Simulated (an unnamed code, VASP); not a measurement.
# SnS2 (Berndtite-2T): VASP beside the unnamed code

One calculation is typed for both programs; each brings its own data sets. How far apart do they land? The cell is taken from a series of runs on this material, whose earlier steps may have relaxed, scaled, displaced or heated it; both programs get it as it stands.

Program: the unnamed code. Level of theory: plane waves, with VASP 6.6.1 beside it; PBEsol with D3(BJ). Results are calculated unless marked as measured.

In doubt: the program warns that the response may not be converged on this k-mesh, which bears on the force constants and all frequencies.

**1. The starting structure**

It takes space group P-3m1 (No. 164, trigonal). The conventional cell has a = 3.606 Å, b = 3.606 Å, c = 5.410 Å, α = 90.00°, β = 90.00°, γ = 120.00°. Nearest to S lie 3 Sn at 2.55 Å. Nearest to Sn lie 6 S at 2.55 Å. Farther neighbours and most contacts between anions are not listed.

**2. The unnamed code: zone-centre phonons, PBEsol with D3(BJ)**

The unnamed code runs on its PAW soft_1 files.

Second derivatives magnify differences that forces hide, and they need a tight electronic threshold.

File input.yaml:

```yaml
crystal:
  lattice:
    - [3.6059441468, 0.0, 0.0]
    - [-1.8029720734, 3.1228392357, 0.0]
    - [0.0, 0.0, 5.410437056]
  atoms:
    - { symbol: S, position: [0.3333333333, 0.6666666667, 0.2721920382] }
    - { symbol: S, position: [0.6666666667, 0.3333333333, 0.7278079618] }
    - { symbol: Sn, position: [0.0, 0.0, 0.0] }
kpoints:
  mp_grid: { grid: [12, 12, 8] }
hamiltonian:
  xc: pbesol
  dispersion: d3bj
  pseudopotentials: { kind: paw, paw: { folder: soft_1 }, xc_functional: pbe }
scf:
  occupations: { method: fixed }
output:
  eigenvalues: true
phonons:
  method: dfpt
  dielectric: true
  rigid_motions: translations
```

The run is started by

```bash
> dft run input.yaml --threads 4 --pin off --max-ram 10240MiB --backend cpu --events-out ev --progress --plain --runs-dir out
```

Numbers of over 12 decimals in the logs are rounded to 6 here.

The program printed:

```text
Engine: dft, x86_64-unknown-linux-gnu
Pseudopotentials: kind: paw
Pseudopotential: S, paw, valence charge 6, recommended cutoff 420 eV (normal), soft_1/S.paw
Pseudopotential: Sn, paw, valence charge 14, recommended cutoff 420 eV (normal), soft_1/Sn.paw
Functional definition: PBEsol
  exchange = pbesol_x
  correlation = pbesol_c
Crystal: 3 atoms, lattice volume = 60.926 Å³
Basis set: ecut = 420 eV, 1147 PW (Γ), exchange–correlation on 50×50×80 points (8 copies of the dense FFT grid, shifted against one another)
Bands: 17, of which v1, the nominal top of the filled ones, is band 13 counted from 1 (12 counted from 0)
Symmetry: 12 space group operations
k-points: 320 of 1152 (irreducible under 2 space group operations, time reversal used)
Non-local potential: S, projectors of the file, l = 0: 2, l = 1: 2, l = 2: 1
Non-local potential: Sn, projectors of the file, l = 0: 2, l = 1: 2, l = 2: 2, l = 3: 1
PAW form: soft (Blöchl's): semilocal exchange-correlation on the pseudo side does not see the compensation charge
PAW frozen core: S, regenerated for the run's functional, and the local potential with it (the file was generated under x = pbe(κ = 0.804, μ = 0.219515), c = pbe(β = 0.066725))
PAW frozen core: Sn, regenerated for the run's functional, and the local potential with it (the file was generated under x = pbe(κ = 0.804, μ = 0.219515), c = pbe(β = 0.066725))
PAW one-centre angular grid: S, 110 points (default); XC on 64 Gauss nodes
PAW one-centre angular grid: Sn, 590 points (default); XC on 64 Gauss nodes
Initial density: superposition of atomic densities (chi_scale 0.1, normalization cell, long waves kept (reshape's long-wave potential 0.05 eV rms))
Initial wavefunctions: pseudopotential atomic-orbital guess
Functional: x = pbesol(κ = 0.804, μ = 0.123457), c = pbesol(β = 0.046)
SCF iter   1: F=—  HF=-7721.996579 eV  |F-HF|=—  |Δ(HF+E_count)|=         —  Δρ=3.29e-2  dr2=8.16e-1  ethr=3.10e-3  ⟨swp⟩=5.0  Hψ=26751  notcnv=0  defer=606
preconditioner: auto → Resta (q_TF=auto, 2.367 Å⁻¹)  ε∞=3.2  [insulator: Δε(μ)=0.906 eV  Ē_g=16.293 eV  n_scr=22 (ndim 8)  ℏωp=24.3 eV  f_vac=0.000  ε∞_Penn≈3.2]
SCF iter   2: F=—  HF=-7721.800999 eV  |F-HF|=—  |Δ(HF+E_count)|=   1.96e-1  Δρ=1.69e-2  dr2=1.68e-1  ethr=3.10e-3  ⟨swp⟩=2.0  Hψ=8573  notcnv=0  defer=613
SCF iter   3: F=—  HF=-7721.767800 eV  |F-HF|=—  |Δ(HF+E_count)|=   3.32e-2  Δρ=3.51e-3  dr2=5.05e-3  ethr=6.46e-4  ⟨swp⟩=2.0  Hψ=7733  notcnv=0  defer=634
SCF iter   4: F=—  HF=-7721.768422 eV  |F-HF|=—  |Δ(HF+E_count)|=   6.21e-4  Δρ=8.76e-4  dr2=6.18e-4  ethr=1.94e-5  ⟨swp⟩=2.1  Hψ=10277  notcnv=0  defer=635
SCF iter   5: F=—  HF=-7721.768329 eV  |F-HF|=—  |Δ(HF+E_count)|=   9.30e-5  Δρ=2.75e-4  dr2=6.87e-5  ethr=2.38e-6  ⟨swp⟩=2.0  Hψ=10245  notcnv=0  defer=635
SCF iter   6: F=—  HF=-7721.768365 eV  |F-HF|=—  |Δ(HF+E_count)|=   3.62e-5  Δρ=1.67e-4  dr2=3.43e-5  ethr=2.64e-7  ⟨swp⟩=3.1  Hψ=11760  notcnv=0  defer=631
SCF iter   7: F=—  HF=-7721.768356 eV  |F-HF|=—  |Δ(HF+E_count)|=   8.95e-6  Δρ=6.26e-5  dr2=4.45e-6  ethr=1.32e-7  ⟨swp⟩=2.5  Hψ=7012  notcnv=0  defer=379
SCF iter   8: F=—  HF=-7721.768355 eV  |F-HF|=—  |Δ(HF+E_count)|=   7.46e-7  Δρ=5.35e-6  dr2=2.15e-8  ethr=1.71e-8  ⟨swp⟩=2.1  Hψ=7532  notcnv=0  defer=30
SCF iter   9: F=—  HF=-7721.768355 eV  |F-HF|=—  |Δ(HF+E_count)|=   2.01e-7  Δρ=1.03e-6  dr2=1.13e-9  ethr=8.26e-11  ⟨swp⟩=2.7  Hψ=10040  notcnv=0  defer=1
SCF iter  10: F=-7721.768355 eV  HF=-7721.768355 eV  |F-HF|=1.36e-11  |Δ(HF+E_count)|=   1.04e-9  Δρ=2.08e-7  dr2=3.54e-11  ethr=1.00e-12  ⟨swp⟩=10.7  Hψ=39122  notcnv=0
SCF 1 converged in 10 iterations: F = -7721.768355 eV  dr2 = 3.54e-11
  greatest PAW one-centre occupation: 0.994 electrons in one spin orbital (limit 2), on the Sn atom at site 2 (counted from 0), in its partial waves of l = 2
DFPT response loops at Γ: preconditioner auto → Resta (q_TF=auto, 2.367 Å⁻¹)  ε∞=8.5 (no band partly filled); β = 1.00, the filter's whole step (`scf.mixing.beta` (0.50) is not read by the response loops at its default; to damp them type it under 1.00, their step now; it binds the ground state too); Broyden in place of MSR1
── the response to a field inside a basis, on 12×12×8 k-points: an SCF that follows is theirs, and a resumed run solves both again ──
Bands: 14, of which v1, the nominal top of the filled ones, is band 13 counted from 1 (12 counted from 0)
k-points: 312 of 1152 (irreducible under 4 space group operations)
Initial density: handed on by an earlier stage of this run
Initial wavefunctions: pseudopotential atomic-orbital guess (no wavefunctions were taken with the density)
Eigensolver: Dense (312 Hₖ)
SCF iter   1: F=—  HF=-7721.759755 eV  |F-HF|=—  |Δ(HF+E_count)|=         —  Δρ=1.19e-4  dr2=1.27e-6  ethr=1.00e-1
preconditioner: auto → Resta (q_TF=auto, 2.367 Å⁻¹)  ε∞=4.2  [insulator: Δε(μ)=0.851 eV  Ē_g=13.594 eV  n_scr=22 (ndim 8)  ℏωp=24.3 eV  f_vac=0.004  ε∞_Penn≈4.2]
SCF iter   2: F=—  HF=-7721.759757 eV  |F-HF|=—  |Δ(HF+E_count)|=   2.24e-6  Δρ=6.30e-5  dr2=3.96e-7  ethr=4.90e-9
SCF iter   3: F=-7721.759758 eV  HF=-7721.759758 eV  |F-HF|=3.16e-10  |Δ(HF+E_count)|=   9.17e-7  Δρ=5.24e-6  dr2=1.17e-8  ethr=1.52e-9
SCF 1 converged in 3 iterations: F = -7721.759758 eV  dr2 = 1.17e-8
DFPT response loops at Γ: preconditioner auto → Resta (q_TF=auto, 2.367 Å⁻¹)  ε∞=8.4 (no band partly filled); β = 1.00, the filter's whole step (`scf.mixing.beta` (0.50) is not read by the response loops at its default; to damp them type it under 1.00, their step now; it binds the ground state too); Broyden in place of MSR1
WARN: field response: ε∞ stands inside a basis, on 12×12×8 points; the force constants stand on the 12×12×8 k-mesh, whose period is 12.39 times the interband length at k = (0.0000, 0.0000, 0.0000), direct gap 1.494 eV, under 14: take them and everything formed from them as unconverged, and compare with a denser kpoints.mp_grid
SCF converged after 10 iterations
Free energy (F): -7721.768355 eV
Harris-Foulkes:  -7721.768355 eV  (|F-HF|=1.36e-11)
Internal energy: -7721.768355 eV  (E = F + TS)
E sigma→0 (E₀):  -7721.768355 eV
Fermi energy:    8.520359 eV
--- Per-component energies (eV) ---
  E_band       = -82.248977
  E_kinetic    = 381.660080
  E_local      = -1506.238727  (includes V_loc(G=0)·N_el)
  E_nonlocal   = 217.233449
  E_hartree    = 708.811221
  E_xc         = -300.935642
  E_vxc        = -246.077396  (∫ρ·V_xc dr)
  E_paw        = -5483.029966  (= ΣΔE_a)
  E_vpaw       = -346.448938  (= ΣTr[D̂ρ^β])
  E_aug_tail   = 0.000296  (compensation charges beyond the density's cutoff)
  E_ewald      = -1738.718795
  E_disp       = -0.959009  (pairwise vdW)
  E_core_change = 0.408738  (= ΣΔE_core)
  E_smearing   = -0.000000  (= −TS)
  E_closure    = 0.000000  (closes the sum)
  Σ components = -7721.768355   (vs F -7721.768355, Δ=0.00e0)
--- Band table (eV; the first three rows and the last of 320) ---
  k-point 0: bands = [... 9 lower, 7.3896, 7.4909, 7.4909, 8.4997, 9.9940, 11.5184, 13.5603, 13.5603]
  k-point 1: bands = [... 9 lower, 7.3103, 7.5894, 7.5894, 7.9941, 10.3728, 11.5545, 13.4642, 13.4642]
  k-point 2: bands = [... 9 lower, 7.2249, 7.2249, 7.7223, 7.7223, 10.9445, 11.6405, 13.2487, 13.2487]
  k-point 319: bands = [... 9 lower, 4.0533, 4.8177, 7.6870, 7.7739, 11.0419, 13.2303, 13.7256, 14.6629]
--- Phonons (Γ-DFPT): 4 representative perturbations + reference, on 320 of 1152 k-points (Σ response iterations 12) ---
  k mesh reduced under 2 symmetry operations, with k and −k counted as one. Each operation leaves every solved perturbation unchanged. A smaller set is not considered because the run solves the response to a homogeneous field
  ASR residual: 1.880e-4 → 0.000e0 eV/Å²; symmetrization residual: 4.917e-6 eV/Å²
  pairwise dispersion correction: d3bj (s6 = 1.0, s8 = 2.9491, a1 = 0.4466, a2_bohr = 6.1742), with the weights of each atom's references fixed at the reference crystal's, and the forces and stress that the weights' published response gives there kept as a pressure on the atom's counted neighbours (hamiltonian.dispersion)
  ASR residual per site (eV/Å²): 4.27e-5 4.27e-5 1.88e-4
  Γ frequencies (cm⁻¹): 0.00 0.00 0.00 215.48 215.48 233.09 233.09 320.40 340.63
  ε∞ (high-frequency dielectric tensor):
       10.208476    -0.000000    -0.000000
       -0.000000    10.208476    -0.000000
       -0.000000    -0.000000    10.173924
  ε⁰ (static dielectric tensor: ions relaxed, cell fixed):
       20.580054     0.000000    -0.000000
        0.000000    20.580054     0.000000
       -0.000000     0.000000    11.297878
  ε⁰ − ε∞ (ionic part):
       10.371577     0.000000    -0.000000
        0.000000    10.371577     0.000000
       -0.000000     0.000000     1.123954
  softest optical mode at Γ: 215.48 cm⁻¹; the repairs (sum rule, projections) moved no ω² at Γ by more than (0.90 cm⁻¹)²
  Born effective charges Z* (e; rows j = field, columns β = displacement):
    site 0:
        -2.49118    0.00000    0.00000
        -0.00000   -2.49118    0.00000
         0.00000    0.00000   -1.29640
    site 1:
        -2.49118    0.00000    0.00000
        -0.00000   -2.49118    0.00000
        -0.00000    0.00000   -1.29640
    site 2:
         4.98237   -0.00000   -0.00000
         0.00000    4.98237   -0.00000
         0.00000   -0.00000    2.59280
  Z* charge neutrality: 1.251e-3 e pre-enforcement
  solved inside a basis spanned on kpoints, on 12×12×8 k-points, its susceptibility summed on 20×20×12: ε∞ is read to err by 3.5e-2, Z* by 2.2e-2 e (field_mesh: kpoints solves on kpoints); Z* is corrected for what the basis lacks
  optical modes at Γ without the LO–TO term, one row a degenerate level:
      ω (cm⁻¹)  modes    IR ((D/Å)²/amu)
        215.48      2            27.5125
        233.09      2             0.0000
        320.40      1             0.0000
        340.63      1             3.7254
  optical modes at Γ + LO–TO along q̂ = [1.0000, 0.0000, 0.0000]:
      ω (cm⁻¹)  modes    IR ((D/Å)²/amu)
        215.48      1            13.7563
        233.09      2             0.0000
[...]
optical modes at Γ + LO–TO along q̂ = [0.0000, 1.0000, 0.0000]:
      ω (cm⁻¹)  modes    IR ((D/Å)²/amu)
[...]
233.09      2             0.0000
        305.95      1            13.7563
        320.40      1             0.0000
        340.63      1             3.7254
  optical modes at Γ + LO–TO along q̂ = [0.0000, 0.0000, 1.0000]:
      ω (cm⁻¹)  modes    IR ((D/Å)²/amu)
        215.48      2            27.5125
        233.09      2             0.0000
        320.40      1             0.0000
        358.96      1             3.7254
```

It took 3.8 min on 4 threads of AMD EPYC (Zen 3), shared host; peak memory 1.9 GiB.

(Part 1 of 2 ends here.)

[Lines on the potential files, build, host, timing and source positions are cut from VASP's logs without a mark.]

[Logs are printed without paths, hosts, clocks, repeated set-up lines and the standing remarks that a program may print on its own settings, such as how far it seeks lower states.]

[Hosts, paths, dates, database ids (printed as entryN), source tags and the programs' standing remarks are cut or masked in the printed files.]

[VASP runs that did not converge can be left out without a line of their own.]
